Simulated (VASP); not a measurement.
The system is KLuO3.

```xyz
5
Lattice="4.3756 0.0000 0.0000 0.0000 4.3756 0.0000 0.0000 0.0000 4.3756" Properties=species:S:1:pos:R:3 pbc="T T T"
Lu    2.1878    2.1878    2.1878
K     0.0000    0.0000    0.0000
O     0.0000    2.1878    2.1878
O     2.1878    0.0000    2.1878
O     2.1878    2.1878    0.0000
```

The cell comes from a database or a generator and needn't be the stable form of this composition.

* Program: VASP 6.6.1
* Task: relaxation of cell and atoms
* Functional: r2SCAN
* Dispersion: D3(BJ)
* Potentials or basis: VASP PAW PBE potentials, release 64 (Lu, K_sv, O)
* Cutoff: 600 eV
* k mesh: 6 × 6 × 6
* Occupations: gaussian, width 0.05 eV
* Spin: no spin polarisation

At the start: pressure -5.6 GPa; volume 16.76 Å³/atom.

Question: Where does the relaxation end?

Answer: Over 4 steps the energy falls by 20.7 meV/atom and the volume is 15.56 Å³/atom (-7.2 %); space group Pm-3m (No. 221, to 0.05 Å).

The path:
```
step  energy change (eV)  largest force (eV/Å)  pressure (GPa)  volume (Å³)
   1              0.0000                0.0000           -5.58        83.78
   2             -0.1004                0.0000            1.11        76.90
   3             -0.1038                0.0000           -0.20        77.94
   4             -0.1037                0.0000            0.08        77.78
```

Final structure:
```cif
data_structure
_symmetry_space_group_name_H-M 'P 1'
_symmetry_Int_Tables_number 1
_cell_length_a 4.2686
_cell_length_b 4.2686
_cell_length_c 4.2686
_cell_angle_alpha 90.000
_cell_angle_beta 90.000
_cell_angle_gamma 90.000
_cell_volume 77.78
loop_
_atom_site_label
_atom_site_type_symbol
_atom_site_fract_x
_atom_site_fract_y
_atom_site_fract_z
_atom_site_occupancy
Lu1 Lu 0.50000 0.50000 0.50000 1
K1 K 0.00000 0.00000 0.00000 1
O1 O 0.00000 0.50000 0.50000 1
O2 O 0.50000 0.00000 0.50000 1
O3 O 0.50000 0.50000 0.00000 1
```

Caveat: the PAW data sets were made with another functional, which shifts forces and pressure a little; pairwise dispersion overbinds metals, which lowers pressure and volume.

The r2SCAN+D3(BJ) cell relaxation behind this (5 atoms in its input) needed 7 min of wall time on one MPI rank of Intel Xeon 6975P-C (Granite Rapids). The command was `mpirun -np 1 vasp_std > vasp.out`. The host was shared with other jobs.
